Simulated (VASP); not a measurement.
# ZnAg (Pm-3m) in VASP: single point with PBEsol

Aim: the single point of ZnAg with PBEsol.

All numbers are computed with VASP 6.6.1; they aren't measurements. Logs are shortened: lines on timing, memory, paths and dates and some standing lists are left out, and cuts for length are marked.

**1. The cell of the first run**

The structure is cubic, space group Pm-3m (No. 221). Conventional cell: a = 3.117 Å, b = 3.117 Å, c = 3.117 Å, α = 90.00°, β = 90.00°, γ = 90.00°. Zn (site symmetry m-3m) has 8 Ag at 2.70 Å and 6 Zn at 3.12 Å within 3.6 Å. Within 3.6 Å of Ag (site symmetry m-3m) lie 8 Zn at 2.70 Å and 6 Ag at 3.12 Å.

**2. Single point, PBEsol**

The input, INCAR:

```
SYSTEM = ZnAg
PREC = Accurate
ENCUT = 500
EDIFF = 1E-6
ISMEAR = -1
SIGMA = 0.05
LREAL = .False.
LASPH = .True.
NELM = 120
ALGO = Normal
ISIF = 2
LWAVE = .False.
LCHARG = .False.
GGA = PS
NBANDS = 18
GGA_COMPAT = .False.
```

The input, KPOINTS:

```
Automatic mesh
0
Gamma
  16 16 16
  0 0 0
```

The input, POSCAR:

```
ZnAg
1.0
    3.1170701425      0.0000000000      0.0000000000
    0.0000000000      3.1170701425      0.0000000000
    0.0000000000      0.0000000000      3.1170701425
Zn Ag
1 1
Direct
    0.5000000000      0.5000000000      0.5000000000
    0.0000000000      0.0000000000      0.0000000000
```

Potentials or basis: VASP PAW PBE potentials, release 64 (Zn, Ag).

Run with:

```
$ cat potpaw_PBE.64/Zn/POTCAR potpaw_PBE.64/Ag/POTCAR > POTCAR
$ mpirun -np 1 vasp_std > vasp.out
```

OUTCAR:

```text
SYSTEM = ZnAg
   PREC = Accurate
   ENCUT = 500
   EDIFF = 1E-6
   ISMEAR = -1
   LREAL = .False.
   LASPH = .True.
   NELM = 120
   ISIF = 2
   GGA = PS

 ion  position               nearest neighbor table
   1  0.500  0.500  0.500-   2 2.70   2 2.70   2 2.70   2 2.70   2 2.70   2 2.70   2 2.70   2 2.70

   2  0.000  0.000  0.000-   1 2.70   1 2.70   1 2.70   1 2.70   1 2.70   1 2.70   1 2.70   1 2.70

  LATTYP: Found a simple cubic cell.
 ALAT       =     3.1170701425

  Lattice vectors:

 A1 = (   3.1170701425,   0.0000000000,   0.0000000000)
 A2 = (   0.0000000000,   3.1170701425,   0.0000000000)
 A3 = (   0.0000000000,   0.0000000000,   3.1170701425)

Analysis of symmetry for initial positions (statically):
=====================================================================
 Subroutine PRICEL returns:
 Original cell was already a primitive cell.

 Routine SETGRP: Setting up the symmetry group for a
 simple cubic supercell.

 Subroutine GETGRP returns: Found 48 space group operations
 (whereof 48 operations were pure point group operations)
 out of a pool of 48 trial point group operations.

The static configuration has the point symmetry O_h .

Analysis of symmetry for dynamics (positions and initial velocities):
=====================================================================
 Subroutine PRICEL returns:
 Original cell was already a primitive cell.

 Routine SETGRP: Setting up the symmetry group for a
 simple cubic supercell.

 Subroutine GETGRP returns: Found 48 space group operations
 (whereof 48 operations were pure point group operations)
 out of a pool of 48 trial point group operations.

The dynamic configuration has the point symmetry O_h .

 Subroutine INISYM returns: Found 48 space group operations
 (whereof 48 operations are pure point group operations),
 and found     1 'primitive' translations

----------------------------------------------------------------------------------------

                                     Primitive cell

  volume of cell :      30.2858

  direct lattice vectors                    reciprocal lattice vectors
     3.117070142  0.000000000  0.000000000     0.320814083  0.000000000  0.000000000
     0.000000000  3.117070142  0.000000000     0.000000000  0.320814083  0.000000000
     0.000000000  0.000000000  3.117070142     0.000000000  0.000000000  0.320814083

  length of vectors
[... 78 lines left out ...]
   LSORBIT =      F    spin-orbit coupling
   LASPH  =      T    aspherical Exc in radial PAW
   ENCUT  =  500.0 eV  36.75 Ry    6.06 a.u.   5.68  5.68  5.68*2*pi/ulx,y,z
   NELM   =    120;   NELMIN=  2; NELMDL= -5     # of ELM steps
   EDIFF  = 0.1E-05   stopping-criterion for ELM
   LREAL  =      F    real-space projection
   EDIFFG = 0.1E-04   stopping-criterion for IOM
   NSW    =      0    number of steps for IOM
   IBRION =     -1    ionic relax: 0-MD 1-quasi-New 2-CG
   NFREE  =      0    steps in history (QN), initial steepest desc. (CG)
   ISIF   =      2    stress and relaxation
   ISYM   =      2    0-nonsym 1-usesym 2-fastsym
   POTIM  = 0.5000    time-step for ionic-motion
   TEBEG  =    0.0;   TEEND  =   0.0 temperature during run
   PSTRESS=    0.0 pullay stress
   NELECT =      23.0000    total number of electrons
   NUPDOWN=      -1.0000    fix difference up-down
   EMIN   =  10.00;   EMAX   =-10.00  energy-range for DOS
   EFERMI =   0.00;   METHOD = LEGACY
   ISMEAR =    -1;   SIGMA  =   0.05  broadening in eV -4-tet -1-fermi 0-gaus
   EFERMI_NEDOS =   21; number of points for ismear=-14 and -15
   IALGO  =     38    algorithm
   IMIX   =      4    mixing-type and parameters
     AMIX     =   0.40;   BMIX     =  1.00
     AMIX_MAG =   1.60;   BMIX_MAG =  1.00
  volume/ion in A,a.u.               =      15.14       102.19
  Fermi-wavevector in a.u.,A,eV,Ry     =   1.493611  2.822516 30.352885  2.230874
  Thomas-Fermi vector in A             =   2.605990
   LORBIT       =      0    0 simple, 1 ext, 2 COOP (PROOUT), +10 PAW based schemes
   GGA     = PS    functional components
   LHFCALC =     F    Hartree Fock is set to
   AEXX    =    0.0000 exact exchange contribution
   IVDW    =     0    specifies the selected vdW correction
   LEPSILON=     F    determine dielectric tensor
   LRPA    =     F    only Hartree local field effects (RPA)
 non-spin polarized calculation
  energy-cutoff  :      500.00
  volume of cell :       30.29
 maximum number of plane-waves:       804
 NGX is ok and might be reduce to    24
   NGX = 11   NGY = 11   NGZ = 11

 number of electron      22.9999973 magnetization

 Free energy of the ion-electron system (eV)
  ---------------------------------------------------
  ext. energy  EPLUGINS =         0.00000000
  ---------------------------------------------------
  free energy    TOTEN  =        -5.02076611 eV

  energy without entropy =       -5.01577053  energy(sigma->0) =       -5.01826832

 E-fermi :   6.5815     XC(G=0): -12.4545

 val. band max:        6.5607768013   @ k =   0.3750   0.3125   0.1250
 cond. band min:       6.6258134053   @ k =   0.5000   0.3750   0.3125
 fundamental gap:      0.0650366040
 Fermi energy:         6.5814825721

 k-point     1 :       0.0000    0.0000    0.0000
  band No.  band energies     occupation
      1      -3.1846      2.00000
      2      -1.4453      2.00000
      3      -1.4453      2.00000
      4      -0.7755      2.00000
      5      -0.7755      2.00000
      6      -0.7755      2.00000
[... 481 lines left out ...]
      5      -0.7052      2.00000
      6       0.2466      2.00000
[... 10 lines left out ...]
     17      18.6382      0.00000
     18      21.2364      0.00000

 [... further k-points ...]

------------------------ aborting loop because EDIFF is reached ----------------------------------------

  FORCE on cell =-STRESS in cart. coord.  units (eV):
  Direction    XX          YY          ZZ          XY          YZ          ZX
  --------------------------------------------------------------------------------------
  -------------------------------------------------------------------------------------
  Total        0.0362650      0.0362650      0.0362650      0.0000000     -0.0000000      0.0000000
  in kB        1.9184851      1.9184851      1.9184851      0.0000000     -0.0000000      0.0000000
  external PRESSURE =       1.9184851 kB  Pullay stress =       0.0000000 kB

 VOLUME and BASIS-vectors are now :
 -----------------------------------------------------------------------------
  energy-cutoff  :      500.00
  volume of cell :       30.29
      direct lattice vectors                 reciprocal lattice vectors
     3.117070142  0.000000000  0.000000000     0.320814083  0.000000000  0.000000000
     0.000000000  3.117070142  0.000000000     0.000000000  0.320814083  0.000000000
     0.000000000  0.000000000  3.117070142     0.000000000  0.000000000  0.320814083

 POSITION                                       TOTAL-FORCE (eV/Angst)
 -----------------------------------------------------------------------------------
      1.55854      1.55854      1.55854         0.000000      0.000000      0.000000
      0.00000      0.00000      0.00000         0.000000      0.000000      0.000000
 -----------------------------------------------------------------------------------
    total drift:                                0.000000      0.000000     -0.000000

  FREE ENERGIE OF THE ION-ELECTRON SYSTEM (eV)
  ---------------------------------------------------
  free  energy   TOTEN  =        -5.0207661066 eV

  energy  without entropy=       -5.0157705273  energy(sigma->0) =       -5.01826832
```

stdout:

```text
POSCAR found type information on POSCAR ZnAg
 POSCAR found :  2 types and       2 ions
 scaLAPACK will be used
 -----------------------------------------------------------------------------
|                                                                             |
|                                                                             |
|     You enforced a specific xc type in the INCAR file but a different       |
|     I HOPE YOU KNOW WHAT YOU ARE DOING!                                     |
|                                                                             |
 -----------------------------------------------------------------------------

 LDA part: xc-table for (Slater+PW92), standard interpolation
 POSCAR, INCAR and KPOINTS ok, starting setup
 FFT: planning ... GRIDC
 FFT: planning ... GRID_SOFT
 FFT: planning ... GRID
 WAVECAR not read
 entering main loop
```

Wall time 29 s (1 thread of Intel Xeon Platinum 8375C at 2.90GHz (Ice Lake), shared host); peak memory 0.21 GiB.

What came out:

| Item | Value |
| --- | --- |
| Free energy | -5.0208 eV |
| Pressure | 0.2 GPa |
| Band gap on the k mesh | zero (an odd number of electrons rules out a gap without spin polarisation) |

Caveat: the PAW data sets were made with another functional, which shifts forces and pressure a little.
